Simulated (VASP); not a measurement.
# NbAl3 (I4/mmm) in VASP: single point with PBE

Aim: the single point of NbAl3 with PBE.

Program: VASP 6.6.1. These are calculated values, not measurements. Logs are shortened: lines on timing, memory, paths and dates and some standing lists are left out, and cuts for length are marked.

### 1 The crystal as given

It takes space group I4/mmm (No. 139, tetragonal). The conventional cell has a = 3.852 Å, b = 3.852 Å, c = 8.635 Å, α = 90.00°, β = 90.00°, γ = 90.00°. Al (site symmetry 4/mmm) is surrounded by 4 Nb at 2.72 Å and 8 Al at 2.89 Å. Around Al (site symmetry -4m2) lie 8 Al at 2.72 to 2.89 Å and 4 Nb at 2.89 Å. Nb (site symmetry 4/mmm) is surrounded by 12 Al at 2.72 to 2.89 Å.

The cell comes from a database or a generator and needn't be the stable form of this composition.

### 2 Single point, PBE

The input, INCAR:

```
SYSTEM = NbAl3
PREC     = Accurate       ! precision mode
ENCUT    = 520            ! plane-wave cutoff, eV
EDIFF    = 1E-6           ! SCF threshold, eV
ISMEAR   = 0              ! smearing method
SIGMA    = 0.1            ! smearing width, eV
LREAL    = .False.        ! projectors in reciprocal space
LASPH    = .True.         ! aspherical terms in the spheres
NELM     = 100            ! most SCF steps
ALGO     = Fast           ! electronic algorithm
ISIF     = 2              ! what is computed and relaxed
LWAVE    = .False.        ! write WAVECAR
LCHARG   = .False.        ! write CHGCAR
GGA      = PE             ! functional
NBANDS   = 19             ! bands
```

The input, KPOINTS:

```
Automatic mesh
0
Gamma
  16 16 16
  0 0 0
```

The input, POSCAR:

```
NbAl3
1.0
   -1.9261904930      1.9261904930      4.3175291543
    1.9261904930     -1.9261904930      4.3175291543
    1.9261904930      1.9261904930     -4.3175291543
Al Nb
3 1
Direct
    0.5000000000      0.5000000000      0.0000000000
    0.7500000000      0.2500000000      0.5000000000
    0.2500000000      0.7500000000      0.5000000000
    0.0000000000      0.0000000000      0.0000000000
```

Potentials or basis: VASP PAW PBE potentials, release 64 (Al, Nb_sv).

Run with:

```bash
$ cat potpaw_PBE.64/Al/POTCAR potpaw_PBE.64/Nb_sv/POTCAR > POTCAR
$ mpirun -np 1 vasp_std > vasp.out
```

OUTCAR:

```text
SYSTEM = NbAl3
   PREC = Accurate
   ENCUT = 520
   EDIFF = 1E-6
   ISMEAR = 0
   LREAL = .False.
   LASPH = .True.
   NELM = 100
   ISIF = 2
   GGA = PE

 ion  position               nearest neighbor table
   1  0.500  0.500  0.000-   4 2.72   4 2.72   4 2.72   4 2.72   3 2.89   2 2.89   3 2.89   2 2.89
                             3 2.89   3 2.89   2 2.89   2 2.89
   2  0.750  0.250  0.500-   3 2.72   3 2.72   3 2.72   3 2.72   4 2.89   1 2.89   4 2.89   4 2.89
                             1 2.89   1 2.89   4 2.89   1 2.89
   3  0.250  0.750  0.500-   2 2.72   2 2.72   2 2.72   2 2.72   4 2.89   1 2.89   4 2.89   1 2.89
                             4 2.89   4 2.89   1 2.89   1 2.89
   4  0.000  0.000  0.000-   1 2.72   1 2.72   1 2.72   1 2.72   3 2.89   2 2.89   3 2.89   3 2.89
                             2 2.89   2 2.89   3 2.89   2 2.89

  LATTYP: Found a body centered tetragonal cell.
 ALAT       =     3.8523809860
 C/A-ratio  =     2.2414860680

  Lattice vectors:

 A1 = (  -1.9261904930,   1.9261904930,   4.3175291543)
 A2 = (   1.9261904930,  -1.9261904930,   4.3175291543)
 A3 = (   1.9261904930,   1.9261904930,  -4.3175291543)

Analysis of symmetry for initial positions (statically):
=====================================================================
 Subroutine PRICEL returns:
 Original cell was already a primitive cell.

 Routine SETGRP: Setting up the symmetry group for a
 body centered tetragonal supercell.

 Subroutine GETGRP returns: Found 16 space group operations
 (whereof 16 operations were pure point group operations)
 out of a pool of 16 trial point group operations.

The static configuration has the point symmetry D_4h.

Analysis of symmetry for dynamics (positions and initial velocities):
=====================================================================
 Subroutine PRICEL returns:
 Original cell was already a primitive cell.

 Routine SETGRP: Setting up the symmetry group for a
 body centered tetragonal supercell.

 Subroutine GETGRP returns: Found 16 space group operations
 (whereof 16 operations were pure point group operations)
 out of a pool of 16 trial point group operations.

The dynamic configuration has the point symmetry D_4h.

 Subroutine INISYM returns: Found 16 space group operations
 (whereof 16 operations are pure point group operations),
 and found     1 'primitive' translations

----------------------------------------------------------------------------------------

                                     Primitive cell

  volume of cell :      64.0758
[... 97 lines left out ...]
   IBRION =     -1    ionic relax: 0-MD 1-quasi-New 2-CG
   NFREE  =      0    steps in history (QN), initial steepest desc. (CG)
   ISIF   =      2    stress and relaxation
   ISYM   =      2    0-nonsym 1-usesym 2-fastsym
   POTIM  = 0.5000    time-step for ionic-motion
   TEBEG  =    0.0;   TEEND  =   0.0 temperature during run
   PSTRESS=    0.0 pullay stress
   NELECT =      22.0000    total number of electrons
   NUPDOWN=      -1.0000    fix difference up-down
   EMIN   =  10.00;   EMAX   =-10.00  energy-range for DOS
   EFERMI =   0.00;   METHOD = LEGACY
   ISMEAR =     0;   SIGMA  =   0.10  broadening in eV -4-tet -1-fermi 0-gaus
   EFERMI_NEDOS =   21; number of points for ismear=-14 and -15
   IALGO  =     68    algorithm
   IMIX   =      4    mixing-type and parameters
     AMIX     =   0.40;   BMIX     =  1.00
     AMIX_MAG =   1.60;   BMIX_MAG =  1.00
  volume/ion in A,a.u.               =      16.02       108.10
  Fermi-wavevector in a.u.,A,eV,Ry     =   1.146352  2.166290 17.879713  1.314122
  Thomas-Fermi vector in A             =   2.283036
   LORBIT       =      0    0 simple, 1 ext, 2 COOP (PROOUT), +10 PAW based schemes
   GGA     = PE    functional components
   LHFCALC =     F    Hartree Fock is set to
   AEXX    =    0.0000 exact exchange contribution
   IVDW    =     0    specifies the selected vdW correction
   LEPSILON=     F    determine dielectric tensor
   LRPA    =     F    only Hartree local field effects (RPA)
 non-spin polarized calculation
 RMM-DIIS sequential band-by-band and
 Gauss-broadening in eV      SIGMA  =   0.10
  energy-cutoff  :      520.00
  volume of cell :       64.08
 maximum number of plane-waves:      1752
 NGX is ok and might be reduce to    40
   NGX = 19   NGY = 19   NGZ = 19

 number of electron      22.0000000 magnetization

 Free energy of the ion-electron system (eV)
  ---------------------------------------------------
  ext. energy  EPLUGINS =         0.00000000
  ---------------------------------------------------
  free energy    TOTEN  =       -23.14922978 eV

  energy without entropy =      -23.14615826  energy(sigma->0) =      -23.14769402

 E-fermi :   9.3584     XC(G=0): -11.0231

 val. band max:        9.3537830285   @ k =  -0.3750  -0.4375   0.3750
 cond. band min:       9.3654651246   @ k =  -0.3125  -0.3750   0.3125
 fundamental gap:      0.0116820961
 Fermi energy:         9.3583629259

 k-point     1 :       0.0000    0.0000    0.0000
  band No.  band energies     occupation
      1     -45.1976      2.00000
      2     -21.3637      2.00000
      3     -21.3637      2.00000
      4     -21.2094      2.00000
      5      -0.9630      2.00000
      6       5.5979      2.00000
[... 505 lines left out ...]
      6       5.6752      2.00000
[... 11 lines left out ...]
     18      14.1066      0.00000
     19      15.8992      0.00000

 [... further k-points ...]

------------------------ aborting loop because EDIFF is reached ----------------------------------------

  FORCE on cell =-STRESS in cart. coord.  units (eV):
  Direction    XX          YY          ZZ          XY          YZ          ZX
  --------------------------------------------------------------------------------------
  -------------------------------------------------------------------------------------
  Total       -0.0624589     -0.0624589     -0.0544133      0.0000000      0.0000000      0.0000000
  in kB       -1.5617492     -1.5617492     -1.3605739      0.0000000      0.0000000      0.0000000
  external PRESSURE =      -1.4946908 kB  Pullay stress =       0.0000000 kB

 VOLUME and BASIS-vectors are now :
 -----------------------------------------------------------------------------
  energy-cutoff  :      520.00
  volume of cell :       64.08
      direct lattice vectors                 reciprocal lattice vectors
    -1.926190493  1.926190493  4.317529154     0.000000000  0.259579726  0.115806977
     1.926190493 -1.926190493  4.317529154     0.259579726  0.000000000  0.115806977
     1.926190493  1.926190493 -4.317529154     0.259579726  0.259579726  0.000000000

 POSITION                                       TOTAL-FORCE (eV/Angst)
 -----------------------------------------------------------------------------------
      0.00000      0.00000      4.31753         0.000000     -0.000000     -0.000000
      0.00000      1.92619      2.15876        -0.000000     -0.000000      0.000000
      1.92619      0.00000      2.15876         0.000000      0.000000     -0.000000
      0.00000      0.00000      0.00000         0.000000     -0.000000     -0.000000
 -----------------------------------------------------------------------------------
    total drift:                               -0.000000     -0.000000      0.000000

  FREE ENERGIE OF THE ION-ELECTRON SYSTEM (eV)
  ---------------------------------------------------
  free  energy   TOTEN  =       -23.1492297812 eV

  energy  without entropy=      -23.1461582624  energy(sigma->0) =      -23.14769402
```

Wall time 17 min (1 thread of Intel Xeon Platinum 8259CL at 2.50GHz (Skylake/Cascade Lake), shared host); peak memory 0.54 GiB.

Results:

```
Free energy            : -23.1492 eV
Pressure               : -0.1 GPa
Band gap on the k mesh : none (metal or under the smearing width)
```
